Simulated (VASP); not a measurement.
# TePd (P6_3/mmc) in VASP: further runs

The runs below take TePd through single point, with r2SCAN.

Program: VASP 6.6.1. These are calculated values, not measurements. Logs are shortened: lines on timing, memory, paths and dates and some standing lists are left out, and cuts for length are marked.

### Step 1. The cell of the first run

It takes space group P6_3/mmc (No. 194, hexagonal). The conventional cell has a = 4.152 Å, b = 4.152 Å, c = 5.672 Å, α = 90.00°, β = 90.00°, γ = 120.00°. Within 3.8 Å of Te (site symmetry -6m2) lie 6 Pd at 2.79 Å and 6 Te at 3.71 Å. Within 3.7 Å of Pd (site symmetry -3m) lie 6 Te at 2.79 Å and 2 Pd at 2.84 Å.

### Step 2. Single point, r2SCAN

File POSCAR:

```
TePd
1.0
    4.1520982337      0.0000000000      0.0000000000
   -2.0760491169      3.5958225494      0.0000000000
    0.0000000000      0.0000000000      5.6719000000
Te Pd
2 2
Direct
    0.3333333333      0.6666666667      0.2500000000
    0.6666666667      0.3333333333      0.7500000000
    0.0000000000      0.0000000000      0.0000000000
    0.0000000000      0.0000000000      0.5000000000
```

File INCAR.step1:

```
SYSTEM = TePd
PREC = Accurate ; ENCUT = 520
ISMEAR = 0 ; SIGMA = 0.1
LREAL = .FALSE. ; LASPH = .TRUE.
NELM = 100 ; NBANDS = 24
GGA = PE ; ALGO = Normal
EDIFF = 1E-4 ; LWAVE = .TRUE.
LCHARG = .FALSE.
```

File INCAR.step2:

```
SYSTEM = TePd
PREC = Accurate ; ENCUT = 520
EDIFF = 1E-7 ; ISMEAR = 0
SIGMA = 0.1 ; LREAL = .FALSE.
LASPH = .TRUE. ; NELM = 100
ALGO = Normal ; ISIF = 2
LWAVE = .FALSE. ; LCHARG = .TRUE.
METAGGA = R2SCAN ; LMIXTAU = .TRUE.
LELF = .TRUE. ; LVHAR = .TRUE.
NBANDS = 24 ; ISTART = 1
```

File KPOINTS:

```
Automatic mesh
0
G
  3 3 1
  0 0 0
```

Potentials or basis: VASP PAW PBE potentials, release 64 (Te, Pd).

The run is started by

```
$ cat potpaw_PBE.64/Te/POTCAR potpaw_PBE.64/Pd/POTCAR > POTCAR
$ cp INCAR.step1 INCAR
$ mpirun -np 1 vasp_std > vasp.out
$ cp INCAR.step2 INCAR
$ mpirun -np 1 vasp_std > vasp.out
```

OUTCAR:

```text
SYSTEM = TePd
   PREC = Accurate
   ENCUT = 520
   EDIFF = 1E-7
   ISMEAR = 0
   LREAL = .FALSE.
   LASPH = .TRUE.
   NELM = 100
   ISIF = 2
   METAGGA = R2SCAN
   ISTART = 1

 ion  position               nearest neighbor table
   1  0.333  0.667  0.250-   3 2.79   4 2.79   3 2.79   4 2.79   3 2.79   4 2.79
   2  0.667  0.333  0.750-   3 2.79   4 2.79   3 2.79   4 2.79   3 2.79   4 2.79
   3  0.000  0.000  0.000-   1 2.79   2 2.79   2 2.79   1 2.79   2 2.79   1 2.79   4 2.84   4 2.84

   4  0.000  0.000  0.500-   1 2.79   2 2.79   2 2.79   1 2.79   2 2.79   1 2.79   3 2.84   3 2.84

  LATTYP: Found a hexagonal cell.
 ALAT       =     4.1520982337
 C/A-ratio  =     1.3660322277

  Lattice vectors:

 A1 = (   4.1520982337,   0.0000000000,   0.0000000000)
 A2 = (  -2.0760491169,   3.5958225494,   0.0000000000)
 A3 = (   0.0000000000,   0.0000000000,   5.6719000000)

Analysis of symmetry for initial positions (statically):
=====================================================================
 Subroutine PRICEL returns:
 Original cell was already a primitive cell.

 Routine SETGRP: Setting up the symmetry group for a
 hexagonal supercell.

 Subroutine GETGRP returns: Found 24 space group operations
 (whereof 12 operations were pure point group operations)
 out of a pool of 24 trial point group operations.

The static configuration has the point symmetry D_3d.
 The point group associated with its full space group is D_6h.

Analysis of symmetry for dynamics (positions and initial velocities):
=====================================================================
 Subroutine PRICEL returns:
 Original cell was already a primitive cell.

 Routine SETGRP: Setting up the symmetry group for a
 hexagonal supercell.

 Subroutine GETGRP returns: Found 24 space group operations
 (whereof 12 operations were pure point group operations)
 out of a pool of 24 trial point group operations.

The dynamic configuration has the point symmetry D_3d.
 The point group associated with its full space group is D_6h.

 Subroutine INISYM returns: Found 24 space group operations
 (whereof 12 operations are pure point group operations),
 and found     1 'primitive' translations

----------------------------------------------------------------------------------------

                                     Primitive cell

  volume of cell :      84.6826

  direct lattice vectors                    reciprocal lattice vectors
     4.152098234  0.000000000  0.000000000     0.240842086  0.139050243  0.000000000
    -2.076049117  3.595822549  0.000000000     0.000000000  0.278100486  0.000000000
     0.000000000  0.000000000  5.671900000     0.000000000  0.000000000  0.176307763

  length of vectors
     4.152098234  4.152098234  5.671900000     0.278100486  0.278100486  0.176307763

  position of ions in fractional coordinates (direct lattice)
     0.333333333  0.666666667  0.250000000
     0.666666667  0.333333333  0.750000000
     0.000000000  0.000000000  0.000000000
     0.000000000  0.000000000  0.500000000

  ion indices of the primitive-cell ions
   primitive index   ion index
                 1           1
                 2           2
                 3           3
                 4           4

----------------------------------------------------------------------------------------

 KPOINTS: Automatic mesh

Automatic generation of k-mesh.
 Grid dimensions read from file:
 generate k-points for:    3    3    1

 Generating k-lattice:

  Cartesian coordinates                     Fractional coordinates (reciprocal lattice)
     0.080280695  0.046350081  0.000000000     0.333333333  0.000000000  0.000000000
     0.000000000  0.092700162  0.000000000     0.000000000  0.333333333  0.000000000
     0.000000000  0.000000000  0.176307763     0.000000000  0.000000000  1.000000000

  Length of vectors
     0.092700162  0.092700162  0.176307763

  Shift w.r.t. Gamma in fractional coordinates (k-lattice)
     0.000000000  0.000000000  0.000000000

 Subroutine IBZKPT returns following result:
 ===========================================

 Found      3 irreducible k-points:

 Following reciprocal coordinates:
            Coordinates               Weight
  0.000000  0.000000  0.000000      1.000000
  0.333333  0.000000  0.000000      6.000000
  0.333333  0.333333  0.000000      2.000000
   k-points           NKPTS =      3   k-points in BZ     NKDIM =      3   number of bands    NBANDS=     24
   number of dos      NEDOS =    301   number of ions     NIONS =      4
   total plane-waves  NPLWV =  43008
   dimension x,y,z NGX =    32 NGY =   32 NGZ =   42
   dimension x,y,z NGXF=    64 NGYF=   64 NGZF=   84
   ions per type =               2   2
   NGX,Y,Z   is equivalent  to a cutoff of  12.81, 12.81, 12.31 a.u.
   NGXF,Y,Z  is equivalent  to a cutoff of  25.62, 25.62, 24.62 a.u.
 SYSTEM =  TePd
   PREC   = accura    normal or accurate (medium, high low for compatibility)
   ISTART =      1    job   : 0-new  1-cont  2-samecut
   ICHARG =      0    charge: 1-file 2-atom 10-const
   ISPIN  =      1    spin polarized calculation?
   LNONCOLLINEAR =      F non collinear calculations
   LSORBIT =      F    spin-orbit coupling
   LASPH  =      T    aspherical Exc in radial PAW
   ENCUT  =  520.0 eV  38.22 Ry    6.18 a.u.   7.72  7.72 10.55*2*pi/ulx,y,z
   NELM   =    100;   NELMIN=  2; NELMDL=  0     # of ELM steps
   EDIFF  = 0.1E-06   stopping-criterion for ELM
   LREAL  =      F    real-space projection
   EDIFFG = 0.1E-05   stopping-criterion for IOM
   NSW    =      0    number of steps for IOM
   IBRION =     -1    ionic relax: 0-MD 1-quasi-New 2-CG
   NFREE  =      0    steps in history (QN), initial steepest desc. (CG)
   ISIF   =      2    stress and relaxation
   ISYM   =      2    0-nonsym 1-usesym 2-fastsym
   POTIM  = 0.5000    time-step for ionic-motion
   TEBEG  =    0.0;   TEEND  =   0.0 temperature during run
   PSTRESS=    0.0 pullay stress
   NELECT =      32.0000    total number of electrons
   NUPDOWN=      -1.0000    fix difference up-down
   EMIN   =  10.00;   EMAX   =-10.00  energy-range for DOS
   EFERMI =   0.00;   METHOD = LEGACY
   ISMEAR =     0;   SIGMA  =   0.10  broadening in eV -4-tet -1-fermi 0-gaus
   EFERMI_NEDOS =   21; number of points for ismear=-14 and -15
   IALGO  =     38    algorithm
   IMIX   =      4    mixing-type and parameters
     AMIX     =   0.40;   BMIX     =  1.00
     AMIX_MAG =   1.60;   BMIX_MAG =  1.00
  volume/ion in A,a.u.               =      21.17       142.87
  Fermi-wavevector in a.u.,A,eV,Ry     =   1.183568  2.236620 19.059504  1.400834
  Thomas-Fermi vector in A             =   2.319800
   LORBIT       =      0    0 simple, 1 ext, 2 COOP (PROOUT), +10 PAW based schemes
   METAGGA = R2SCAN    functional components
   LHFCALC =     F    Hartree Fock is set to
   AEXX    =    0.0000 exact exchange contribution
   IVDW    =     0    specifies the selected vdW correction
   LEPSILON=     F    determine dielectric tensor
   LRPA    =     F    only Hartree local field effects (RPA)
 non-spin polarized calculation
 Gauss-broadening in eV      SIGMA  =   0.10
  energy-cutoff  :      520.00
  volume of cell :       84.68
 maximum number of plane-waves:      2288
 NGX is ok and might be reduce to    32
   NGX = 15   NGY = 15   NGZ = 21

 number of electron      31.9999995 magnetization

 Free energy of the ion-electron system (eV)
  ---------------------------------------------------
  ext. energy  EPLUGINS =         0.00000000
  ---------------------------------------------------
  free energy    TOTEN  =       -98.34270920 eV

  energy without entropy =      -98.31321958  energy(sigma->0) =      -98.32796439

 E-fermi :   8.6284     XC(G=0): -11.7974

 val. band max:        8.6130556231   @ k =   0.0000   0.0000   0.0000
 cond. band min:       8.6549409948   @ k =   0.3333   0.3333   0.0000
 fundamental gap:      0.0418853717
 Fermi energy:         8.6283736215

 k-point     1 :       0.0000    0.0000    0.0000
  band No.  band energies     occupation
      1      -4.8726      2.00000
      2      -2.3511      2.00000
      3       2.3031      2.00000
      4       3.3571      2.00000
      5       3.3571      2.00000
      6       4.3304      2.00000
[... 16 lines left out ...]
     23      17.6536      0.00000
     24      17.6536      0.00000

 k-point     2 :       0.3333    0.0000    0.0000
  band No.  band energies     occupation
      1      -3.9324      2.00000
      2      -2.7148      2.00000
      3       3.0092      2.00000
      4       3.5634      2.00000
      5       3.5796      2.00000
      6       4.3181      2.00000
[... 16 lines left out ...]
     23      16.8147      0.00000
     24      18.0680      0.00000

 k-point     3 :       0.3333    0.3333    0.0000
  band No.  band energies     occupation
      1      -3.0655      2.00000
      2      -3.0655      2.00000
      3       2.4023      2.00000
      4       3.2749      2.00000
      5       3.2749      2.00000
      6       4.5131      2.00000
[... 16 lines left out ...]
     23      17.3944      0.00000
     24      19.0333      0.00000

------------------------ aborting loop because EDIFF is reached ----------------------------------------

  FORCE on cell =-STRESS in cart. coord.  units (eV):
  Direction    XX          YY          ZZ          XY          YZ          ZX
  --------------------------------------------------------------------------------------
  -------------------------------------------------------------------------------------
  Total        0.1875841      0.1875841      3.4826683     -0.0000000      0.0000000     -0.0000000
  in kB        3.5490511      3.5490511     65.8913282     -0.0000000      0.0000000     -0.0000000
  external PRESSURE =      24.3298102 kB  Pullay stress =       0.0000000 kB

 VOLUME and BASIS-vectors are now :
 -----------------------------------------------------------------------------
  energy-cutoff  :      520.00
  volume of cell :       84.68
      direct lattice vectors                 reciprocal lattice vectors
     4.152098234  0.000000000  0.000000000     0.240842086  0.139050243  0.000000000
    -2.076049117  3.595822549  0.000000000     0.000000000  0.278100486  0.000000000
     0.000000000  0.000000000  5.671900000     0.000000000  0.000000000  0.176307763

 POSITION                                       TOTAL-FORCE (eV/Angst)
 -----------------------------------------------------------------------------------
     -0.00000      2.39722      1.41797        -0.000000      0.000000      0.000000
      2.07605      1.19861      4.25392         0.000000     -0.000000      0.000000
      0.00000      0.00000      0.00000        -0.000000      0.000000      0.000000
      0.00000      0.00000      2.83595        -0.000000      0.000000      0.000000
 -----------------------------------------------------------------------------------
    total drift:                               -0.000000      0.000000      0.000000

  FREE ENERGIE OF THE ION-ELECTRON SYSTEM (eV)
  ---------------------------------------------------
  free  energy   TOTEN  =       -98.3427092046 eV

  energy  without entropy=      -98.3132195775  energy(sigma->0) =      -98.32796439
```

It took 49 s on 1 thread of Intel Xeon 8259CL, shared host; peak memory 0.21 GiB.

Results:

| Quantity | Value |
| --- | --- |
| Free energy | -98.3427 eV |
| Pressure | 2.4 GPa |
| Band gap on the k mesh | zero (bands 16 and 17 overlap by 0.93 eV) |

Caveat: the k points lie up to 1.11 Å⁻¹ apart, too coarse for converged energies and pressures of a metal; the PAW data sets were made with another functional, which shifts forces and pressure a little; spin-orbit coupling is left out, which moves the levels of the heavy elements.

### Step 3. Single point, r2SCAN

POSCAR is that of step 2.

File INCAR.step1:

```
ALGO     = Normal         # electronic algorithm
EDIFF    = 1E-4           # SCF threshold, eV
ENCUT    = 520            # plane-wave cutoff, eV
GGA      = PE             # functional
ISMEAR   = 0              # smearing method
LASPH    = True           # aspherical terms in the spheres
LCHARG   = False          # write CHGCAR
LREAL    = False          # projectors in reciprocal space
LWAVE    = True           # write WAVECAR
NBANDS   = 24             # bands
NELM     = 80             # most SCF steps
PREC     = Accurate       # precision mode
SIGMA    = 0.1            # smearing width, eV
```

File INCAR.step2:

```
ALGO     = Normal         # electronic algorithm
EDIFF    = 1E-6           # SCF threshold, eV
ENCUT    = 520            # plane-wave cutoff, eV
ISIF     = 2              # what is computed and relaxed
ISMEAR   = 0              # smearing method
ISTART   = 1            
LASPH    = True           # aspherical terms in the spheres
LCHARG   = True           # write CHGCAR
LELF     = True           # ELF
LMIXTAU  = True         
LREAL    = False          # projectors in reciprocal space
LVHAR    = True         
LWAVE    = False          # write WAVECAR
METAGGA  = R2SCAN         # meta-GGA
NBANDS   = 24             # bands
NELM     = 80             # most SCF steps
PREC     = Accurate       # precision mode
SIGMA    = 0.1            # smearing width, eV
```

File KPOINTS:

```
k-points
0
Gamma
  3 3 2
```

Potentials or basis: VASP PAW PBE potentials, release 64 (Te, Pd).

The run is started by

```
$ cat potpaw_PBE.64/Te/POTCAR potpaw_PBE.64/Pd/POTCAR > POTCAR
$ cp INCAR.step1 INCAR
$ mpirun -np 1 vasp_std > vasp.out
$ cp INCAR.step2 INCAR
$ mpirun -np 1 vasp_std > vasp.out
```

Run time: 64 s. Hardware: 1 thread of Intel Xeon 8259CL, shared host; peak memory 0.21 GiB.

The run converged. Its results:

| Quantity | Value |
| --- | --- |
| Free energy | -97.8045 eV |
| Pressure | 2.7 GPa |
| Band gap on the k mesh | zero (bands 16 and 17 overlap by 1.28 eV) |

Stress tensor (GPa, compression positive):
```
3.41 0.00 0.00
0.00 3.41 0.00
0.00 0.00 1.38
```

Levels at points of the mesh, in eV from the Fermi level:
| k point | band 14 | band 15 | band 16 | band 17 | band 18 | band 19 |
| --- | --- | --- | --- | --- | --- | --- |
| (0.00, 0.00, 0.00) | -1.10 | -0.28 | 0.50 | 1.92 | 1.92 | 2.84 |
| (0.00, 0.00, 0.50) | -1.78 | 0.95 | 0.95 | 0.95 | 0.95 | 4.99 |

Caveat: the k points lie up to 0.58 Å⁻¹ apart, too coarse for converged energies and pressures of a metal; the PAW data sets were made with another functional, which shifts forces and pressure a little; spin-orbit coupling is left out, which moves the levels of the heavy elements.

### Step 4. Single point, r2SCAN

POSCAR is that of step 3.

File INCAR.step1:

```
SYSTEM = TePd
  PREC = Accurate
  ENCUT = 520
  ISMEAR = 0
  SIGMA = 0.1
  LREAL = .FALSE.
  LASPH = .TRUE.
  NELM = 100
  NBANDS = 24
  GGA = PE
  ALGO = Normal
  EDIFF = 1E-4
  LWAVE = .TRUE.
  LCHARG = .FALSE.
```

File INCAR.step2:

```
SYSTEM = TePd
  PREC = Accurate
  ENCUT = 520
  EDIFF = 1E-6
  ISMEAR = 0
  SIGMA = 0.1
  LREAL = .FALSE.
  LASPH = .TRUE.
  NELM = 100
  ALGO = Normal
  ISIF = 2
  LWAVE = .FALSE.
  LCHARG = .FALSE.
  METAGGA = R2SCAN
  LMIXTAU = .TRUE.
  NBANDS = 24
  ISTART = 1
```

File KPOINTS:

```
regular mesh
0
G
  9 9 6
  0 0 0
```

The run is started by

```
$ cat potpaw_PBE.64/Te/POTCAR potpaw_PBE.64/Pd/POTCAR > POTCAR
$ cp INCAR.step1 INCAR
$ mpirun -np 1 vasp_std > vasp.out
$ cp INCAR.step2 INCAR
$ mpirun -np 1 vasp_std > vasp.out
```

It took 4.4 min on 1 thread of Intel Xeon 8259CL, shared host; peak memory 0.27 GiB.

Results (log left out):

| Property | Result |
| --- | --- |
| Free energy | -98.1518 eV |
| Pressure | 2.9 GPa |
| Band gap on the k mesh | zero (bands 16 and 17 overlap by 1.27 eV) |

Stress tensor (GPa, compression positive):
```
2.90 0.00 0.00
0.00 2.90 0.00
0.00 0.00 3.03
```

Levels at points of the mesh, in eV from the Fermi level:
```tsv
k point	band 12	band 13	band 14	band 15	band 16	band 17	band 18	band 19	band 20	band 21
(0.00, 0.00, 0.00)	-2.30	-1.22	-1.22	-0.36	0.42	1.83	1.83	2.72	3.94	5.54
(0.00, 0.00, 0.50)	-3.26	-1.87	-1.87	0.85	0.85	0.85	0.85	4.88	4.88	6.19
```

Caveat: the PAW data sets were made with another functional, which shifts forces and pressure a little; spin-orbit coupling is left out, which moves the levels of the heavy elements.

### Step 5. The runs side by side

| k mesh | gap on the mesh (eV) | pressure (GPa) |
| --- | --- | --- |
| 3 × 3 × 1 | none | 2.4 |
| 3 × 3 × 2 | none | 2.7 |
| 9 × 9 × 6 | none | 2.9 |

Alike in all rows: task single point; level r2SCAN; potentials or basis VASP PAW PBE potentials, release 64 (Te, Pd); no spin polarisation; cell as given; cutoff (eV) 520; smearing gaussian 0.1 eV.

Caveats: some runs use coarse meshes; the PAW data sets were made with another functional, which shifts forces and pressure a little; spin-orbit coupling is left out, which moves the levels of the heavy elements.

Total energies depend on the potentials used, so only differences within one code and one set of settings carry meaning.
